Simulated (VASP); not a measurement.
# Dielectric function of MgTe

Aim: the dielectric function of MgTe for independent particles, and its static limit with local fields. The cell is of the wurtzite type, one of the forms listed for this formula. The start is a cell from a database of measured crystal structures.

Method: PBE; plane waves and PAW (Te, Mg), in the first sound run; inputs show where later runs differ, in VASP 6.6.1.

## (1) The structure

The structure is hexagonal, space group P6_3mc (No. 186). The conventional cell has a = 4.520 Å, b = 4.520 Å, c = 7.330 Å, α = 90.00°, β = 90.00°, γ = 120.00°. Nearest to Te lie 4 Mg at 2.74 to 2.82 Å. Nearest to Mg lie 4 Te at 2.74 to 2.82 Å. Farther neighbours and most contacts between anions are not listed.

Structure file:

```xyz
4
Lattice="4.5200 0.0000 0.0000 -2.2600 3.9144 0.0000 0.0000 0.0000 7.3300" Properties=species:S:1:pos:R:3 pbc="T T T"
Te    2.2600    1.3048    6.4870
Te    0.0000    2.6096    2.8220
Mg    2.2600    1.3048    3.6650
Mg    0.0000    2.6096    0.0000
```

## (2) Ground state

The ground state comes first.

File INCAR:

```
SYSTEM = MgTe
PREC = Accurate
ENCUT = 400
EDIFF = 1E-07
NELM = 100
ISMEAR = 0
SIGMA = 0.05
LREAL = .FALSE.
ALGO = Normal
GGA = PE
NBANDS = 14
LORBIT = 11
LWAVE = .FALSE.
LCHARG = .FALSE.
KPAR = 4
```

File POSCAR:

```
MgTe
1.0
    4.5200000000      0.0000000000      0.0000000000
   -2.2600000000      3.9144348251      0.0000000000
    0.0000000000      0.0000000000      7.3300000000
Te Mg
2 2
Direct
    0.6666666667      0.3333333333      0.8850000000
    0.3333333333      0.6666666667      0.3850000000
    0.6666666667      0.3333333333      0.5000000000
    0.3333333333      0.6666666667      0.0000000000
```

File KPOINTS:

```
Automatic mesh
0
Gamma
6 6 3
0 0 0
```

Potentials, in the order of the species: Te and Mg (PBE family, release 64).

The run is started by

```sh
> mpirun -np 4 vasp_std
```

What it wrote:

```text
[banner, memory and clock lines left out]
running    4 mpi-ranks, on    1 nodes
 distrk:  each k-point on    1 cores,    4 groups
 distr:  one band on    1 cores,    1 groups

 POSCAR found type information on POSCAR TeMg
 POSCAR found :  2 types and       4 ions
 LDA part: xc-table for (Slater+PW92), standard interpolation
 POSCAR, INCAR and KPOINTS ok, starting setup
 FFT: planning ... GRIDC
 FFT: planning ... GRID_SOFT
 FFT: planning ... GRID
 WAVECAR not read
 entering main loop
       N       E                     dE             d eps       ncg     rms          rms(c)
DAV:   1     0.475536094128E+02    0.47554E+02   -0.44842E+03   392   0.699E+02
DAV:   2    -0.937176650077E+01   -0.56925E+02   -0.51876E+02   552   0.114E+02
DAV:   3    -0.130386434132E+02   -0.36669E+01   -0.36472E+01   536   0.309E+01
DAV:   4    -0.131038342944E+02   -0.65191E-01   -0.65185E-01   508   0.527E+00
DAV:   5    -0.131047793240E+02   -0.94503E-03   -0.94501E-03   544   0.629E-01    0.416E+00
DAV:   6    -0.127773173803E+02    0.32746E+00   -0.44036E-01   428   0.292E+00    0.286E+00
DAV:   7    -0.127309992107E+02    0.46318E-01   -0.33034E-01   464   0.259E+00    0.127E+00
DAV:   8    -0.127359917910E+02   -0.49926E-02   -0.17705E-02   410   0.716E-01    0.215E-01
DAV:   9    -0.127359699372E+02    0.21854E-04   -0.44279E-04   500   0.140E-01    0.109E-01
DAV:  10    -0.127363019274E+02   -0.33199E-03   -0.55007E-04   416   0.132E-01    0.401E-02
DAV:  11    -0.127362928005E+02    0.91269E-05   -0.24408E-05   488   0.238E-02    0.146E-02
DAV:  12    -0.127362972506E+02   -0.44501E-05   -0.90930E-06   440   0.164E-02    0.663E-03
DAV:  13    -0.127362976611E+02   -0.41055E-06   -0.43756E-07   536   0.366E-03    0.223E-03
DAV:  14    -0.127362977129E+02   -0.51714E-07   -0.36245E-08   322   0.108E-03
   1 F= -.12736298E+02 E0= -.12736298E+02  d E =-.144378E-12
```

The job ended after 4 s (4 MPI ranks of Intel Xeon 6975P-C (Granite Rapids), shared host; peak memory 0.76 GiB).

Lines that name or quote the potential files are left out of all logs, and their timing lines are given in words.

From OUTCAR (step 2):

```text
ion  position               nearest neighbor table
   1  0.667  0.333  0.885-   4 2.74   4 2.74   4 2.74   3 2.82
   2  0.333  0.667  0.385-   3 2.74   3 2.74   3 2.74   4 2.82
   3  0.667  0.333  0.500-   2 2.74   2 2.74   2 2.74   1 2.82
   4  0.333  0.667  0.000-   1 2.74   1 2.74   1 2.74   2 2.82

  LATTYP: Found a hexagonal cell.
 ALAT       =     4.5200000000
 C/A-ratio  =     1.6216814159

 Subroutine GETGRP returns: Found 12 space group operations
 (whereof  6 operations were pure point group operations)

The static configuration has the point symmetry C_3v.
 The point group associated with its full space group is C_6v.

 Found     14 irreducible k-points:

   k-points           NKPTS =     14   k-points in BZ     NKDIM =     14   number of bands    NBANDS=     14

   dimension x,y,z NGX =    30 NGY =   30 NGZ =   48
   dimension x,y,z NGXF=    60 NGYF=   60 NGZF=   96

   ENCUT  =  400.0 eV  29.40 Ry    5.42 a.u.   7.37  7.37 11.95*2*pi/ulx,y,z

   NELECT =      16.0000    total number of electrons

 k-points in reciprocal lattice and weights: Automatic mesh
   0.00000000  0.00000000  0.00000000       0.009
   0.16666667  0.00000000  0.00000000       0.056
   0.33333333 -0.00000000  0.00000000       0.056
   0.50000000 -0.00000000  0.00000000       0.028
   0.16666667  0.16666667  0.00000000       0.056
   0.33333333  0.16666667  0.00000000       0.111
   0.33333333  0.33333333  0.00000000       0.019
   0.00000000  0.00000000  0.33333333       0.019
   0.16666667  0.00000000  0.33333333       0.111
[...]
0.33333333  0.16666667  0.33333333       0.222
   0.33333333  0.33333333  0.33333333       0.037

 average (electrostatic) potential at core
       1 -90.5523       2 -90.5523       3 -38.7236       4 -38.7236

 E-fermi :   2.5237

 k-point     1 :       0.0000    0.0000    0.0000
  band No.  band energies     occupation
    ...
      4       1.6372      2.00000
      5       1.6372      2.00000
      6       2.1411      2.00000
      7       2.1411      2.00000
      8       2.2928      2.00000
      9       4.8452      0.00000
     10       5.1910      0.00000
     11       7.4842      0.00000
     12       7.4842      0.00000
     13       7.8992      0.00000
    ...

 k-point     2 :       0.1667    0.0000    0.0000
  band No.  band energies     occupation
    ...
      4       0.7494      2.00000
      5       1.1895      2.00000
      6       1.3950      2.00000
      7       2.0333      2.00000
      8       2.1518      2.00000
      9       5.7540      0.00000
     10       5.9188      0.00000
     11       7.2457      0.00000
     12       7.7930      0.00000
     13       7.8991      0.00000
    ...

 k-point     3 :       0.3333   -0.0000    0.0000
  band No.  band energies     occupation
    ...
      4      -0.2048      2.00000
      5       0.0253      2.00000
      6       1.0227      2.00000
      7       1.6796      2.00000
      8       1.7966      2.00000
      9       5.5674      0.00000
     10       6.2355      0.00000
     11       6.8604      0.00000
     12       7.9375      0.00000
     13       8.1925      0.00000
    ...

  Total        2.3219086      2.3219086      1.2034500      0.0000000      0.0000000      0.0000000
  in kB       28.6842984     28.6842984     14.8671309      0.0000000      0.0000000      0.0000000
  external PRESSURE =      24.0785759 kB  Pullay stress =       0.0000000 kB

  energy-cutoff  :      400.00
  volume of cell :      129.69
      direct lattice vectors                 reciprocal lattice vectors
     4.520000000  0.000000000  0.000000000     0.221238938  0.127732360  0.000000000
    -2.260000000  3.914434825  0.000000000     0.000000000  0.255464721  0.000000000
     0.000000000  0.000000000  7.330000000     0.000000000  0.000000000  0.136425648

 POSITION                                       TOTAL-FORCE (eV/Angst)
 -----------------------------------------------------------------------------------
      2.26000      1.30481      6.48705         0.000000      0.000000     -0.235287
     -0.00000      2.60962      2.82205         0.000000     -0.000000     -0.235287
      2.26000      1.30481      3.66500        -0.000000      0.000000      0.235287
     -0.00000      2.60962      0.00000         0.000000     -0.000000      0.235287
 -----------------------------------------------------------------------------------
    total drift:                               -0.000000     -0.000000      0.000051

  FREE ENERGIE OF THE ION-ELECTRON SYSTEM (eV)
  ---------------------------------------------------
  free  energy   TOTEN  =       -12.7362977129 eV

  energy  without entropy=      -12.7362977129  energy(sigma->0) =      -12.73629771

 total charge
# of ion       s       p       d       tot
------------------------------------------
    1        1.335   2.175   0.010   3.521
    2        1.335   2.175   0.010   3.521
    3        0.177   0.136   0.026   0.338
    4        0.177   0.136   0.026   0.338
--------------------------------------------------
tot          3.025   4.622   0.073   7.719

[... 3 further parts left out ...]
```

The gap is read on the k-mesh alone, so it is an upper bound where the band edges lie off the mesh.

A gap read on the k-mesh alone can miss the band edges.

This step gave:

- free energy (TOTEN): -12.74 eV
- Fermi energy: 2.524 eV
- pressure: 2.408 GPa
- gap on the k-mesh: 2.552 eV
- least direct gap on the k-mesh: 2.552 eV

The cell has a gap of 2.55 eV on this mesh and a pressure of +2.4 GPa, which holds the misfit of the given cell and coordinates with this functional, and any error of cutoff, mesh and data sets. Spin-orbit coupling is left out, which can shift or reorder these edges. Forces of up to 0.24 eV/Å remain in these settings.

## (3) Spectrum

LOPTICS sums the direct transitions; the mesh is finer and NBANDS larger than for the ground state.

Changes to INCAR since step 2:

```diff
@@ -10,4 +10,3 @@
 GGA = PE
-NBANDS = 14
-LORBIT = 11
+NBANDS = 68
 LWAVE = .FALSE.
@@ -15 +14,4 @@
 KPAR = 4
+LOPTICS = .TRUE.
+NEDOS = 2000
+CSHIFT = 0.1
```

POSCAR is that of step 2.

File KPOINTS:

```
Automatic mesh
0
Gamma
8 8 5
0 0 0
```

The run is started by

```sh
> mpirun -np 4 vasp_std
```

What it wrote:

```text
[... set-up lines as in an earlier step ...]
 entering main loop
       N       E                     dE             d eps       ncg     rms          rms(c)
DAV:   1     0.488137999638E+02    0.48814E+02   -0.32513E+03  4080   0.146E+02
DAV:   2    -0.105272066472E+02   -0.59341E+02   -0.54214E+02  4972   0.434E+01
DAV:   3    -0.130794468689E+02   -0.25522E+01   -0.25189E+01  4984   0.878E+00
DAV:   4    -0.131060794321E+02   -0.26633E-01   -0.26622E-01  4920   0.875E-01
DAV:   5    -0.131065851260E+02   -0.50569E-03   -0.50566E-03  4876   0.124E-01    0.415E+00
DAV:   6    -0.127787757285E+02    0.32781E+00   -0.27804E-02  4604   0.599E-01    0.270E+00
DAV:   7    -0.127332662648E+02    0.45509E-01   -0.92306E-02  4896   0.593E-01    0.112E+00
DAV:   8    -0.127389905080E+02   -0.57242E-02   -0.13446E-02  4524   0.191E-01    0.234E-01
DAV:   9    -0.127389934393E+02   -0.29313E-05   -0.41945E-04  4872   0.349E-02    0.189E-01
DAV:  10    -0.127390908837E+02   -0.97444E-04   -0.12868E-04  4560   0.210E-02    0.604E-02
DAV:  11    -0.127391047784E+02   -0.13895E-04   -0.20151E-05  4952   0.691E-03    0.225E-02
DAV:  12    -0.127391069937E+02   -0.22154E-05   -0.11065E-06  4884   0.175E-03    0.113E-02
DAV:  13    -0.127391091040E+02   -0.21102E-05   -0.10375E-06  4544   0.164E-03    0.366E-03
DAV:  14    -0.127391090915E+02    0.12463E-07   -0.42218E-08  4944   0.306E-04
   1 F= -.12739109E+02 E0= -.12739109E+02  d E =-.434310E-11
 optical routines
 imaginary and real dielectric function
 recalculating local potential from charge density
 direction            1
 direction            2
 direction            3
```

Wall time 21 s (4 MPI ranks); peak memory 1.2 GiB.

From OUTCAR (step 3):

```text
 Found     30 irreducible k-points:

   k-points           NKPTS =     30   k-points in BZ     NKDIM =     30   number of bands    NBANDS=     68

   NELECT =      16.0000    total number of electrons

 E-fermi :   2.4967

 k-point     1 :       0.0000    0.0000    0.0000
  band No.  band energies     occupation
    ...
      4       1.6361      2.00000
      5       1.6361      2.00000
      6       2.1399      2.00000
      7       2.1399      2.00000
      8       2.2916      2.00000
      9       4.8443      0.00000
     10       5.1905      0.00000
     11       7.4838      0.00000
     12       7.4838      0.00000
     13       7.8988      0.00000
    ...

 k-point     2 :       0.1250   -0.0000    0.0000
  band No.  band energies     occupation
    ...
      4       1.0697      2.00000
      5       1.4874      2.00000
      6       1.5234      2.00000
      7       2.0793      2.00000
      8       2.2145      2.00000
      9       5.4595      0.00000
     10       5.7388      0.00000
     11       7.2162      0.00000
     12       7.7458      0.00000
     13       7.9572      0.00000
    ...

  Total        2.3156766      2.3156766      1.2016145      0.0000000      0.0000000      0.0000000
  in kB       28.6073098     28.6073098     14.8444555      0.0000000      0.0000000      0.0000000
  external PRESSURE =      24.0196917 kB  Pullay stress =       0.0000000 kB

 POSITION                                       TOTAL-FORCE (eV/Angst)
 -----------------------------------------------------------------------------------
      2.26000      1.30481      6.48705        -0.000000      0.000000     -0.234991
     -0.00000      2.60962      2.82205         0.000000      0.000000     -0.234991
      2.26000      1.30481      3.66500         0.000000     -0.000000      0.234991
     -0.00000      2.60962      0.00000        -0.000000      0.000000      0.234991
 -----------------------------------------------------------------------------------
    total drift:                               -0.000000     -0.000000      0.000069

  FREE ENERGIE OF THE ION-ELECTRON SYSTEM (eV)
  ---------------------------------------------------
  free  energy   TOTEN  =       -12.7391090915 eV

  energy  without entropy=      -12.7391090915  energy(sigma->0) =      -12.73910909

 plasma frequency squared (from intraband transitions) (eV^2)
  --------------------------------------------------------------------------------------
       0.000       0.000       0.000
       0.000       0.000      -0.000
       0.000       0.000       0.000

[... 7 parts as in an earlier step ...]

[... 6 further parts left out ...]
```

These are independent-particle spectra without excitons or local fields, and fine structure depends on the mesh and on CSHIFT.

This step gave:

```yaml
fermi_energy: 2.497 eV
pressure: 2.402 GPa
gap_on_the_k_mesh: 2.553 eV
least_direct_gap_on_the_k_mesh: 2.553 eV
```

The imaginary dielectric function has structure finer than the step of the table below, so its rows give means over 1 eV, whole bins alone (the curve runs from 0 to 25.0 eV). Peaks (eV: height): xx 4.5: 18.7, 5.4: 13.5; zz 4.4: 16.1, 5.1: 12.4.

Absorption under the direct gap is the tail of the CSHIFT broadening, and fine structure depends on the mesh. Imaginary dielectric function against photon energy; means over each step:

```tsv
photon energy (eV)	xx	zz
1	0.0457	0.0500
2	0.150	0.215
3	1.06	1.26
4	8.24	9.80
5	11.6	11.0
6	8.73	7.79
7	4.85	5.05
8	2.95	2.54
9	1.50	1.53
10	0.907	0.994
11	0.545	0.639
12	0.530	0.465
13	0.401	0.404
14	0.357	0.326
15	0.326	0.310
16	0.225	0.244
17	0.192	0.195
18	0.138	0.149
19	0.116	0.114
20	0.0911	0.0843
21	0.0663	0.0640
22	0.0495	0.0523
23	0.0333	0.0363
24	0.0226	0.0265
```

Table of real dielectric function by photon energy:

```tsv
photon energy (eV)	xx	zz
0	5.98	6.11
1	6.19	6.33
2	6.99	7.23
3	9.11	9.77
4	12.1	14.1
5	3.76	3.46
6	-2.31	-1.29
7	-2.90	-2.60
8	-3.43	-2.61
9	-1.82	-2.12
10	-1.37	-1.27
11	-0.721	-0.717
12	-0.334	-0.389
13	-0.192	-0.254
14	0.0316	0.00226
15	0.0295	0.0870
16	0.184	0.157
17	0.264	0.295
18	0.328	0.319
19	0.403	0.420
20	0.461	0.453
21	0.516	0.516
22	0.554	0.569
23	0.603	0.599
24	0.639	0.641
```

(Continued in part 2 of 3.)

[Lines on the potential files, build, host, timing and source positions are cut from VASP's logs without a mark.]

[Logs are printed without paths, hosts, clocks, repeated set-up lines and the standing remarks that a program may print on its own settings, such as how far it seeks lower states.]

[Hosts, paths, dates, database ids (printed as entryN), source tags and the programs' standing remarks are cut or masked in the printed files.]
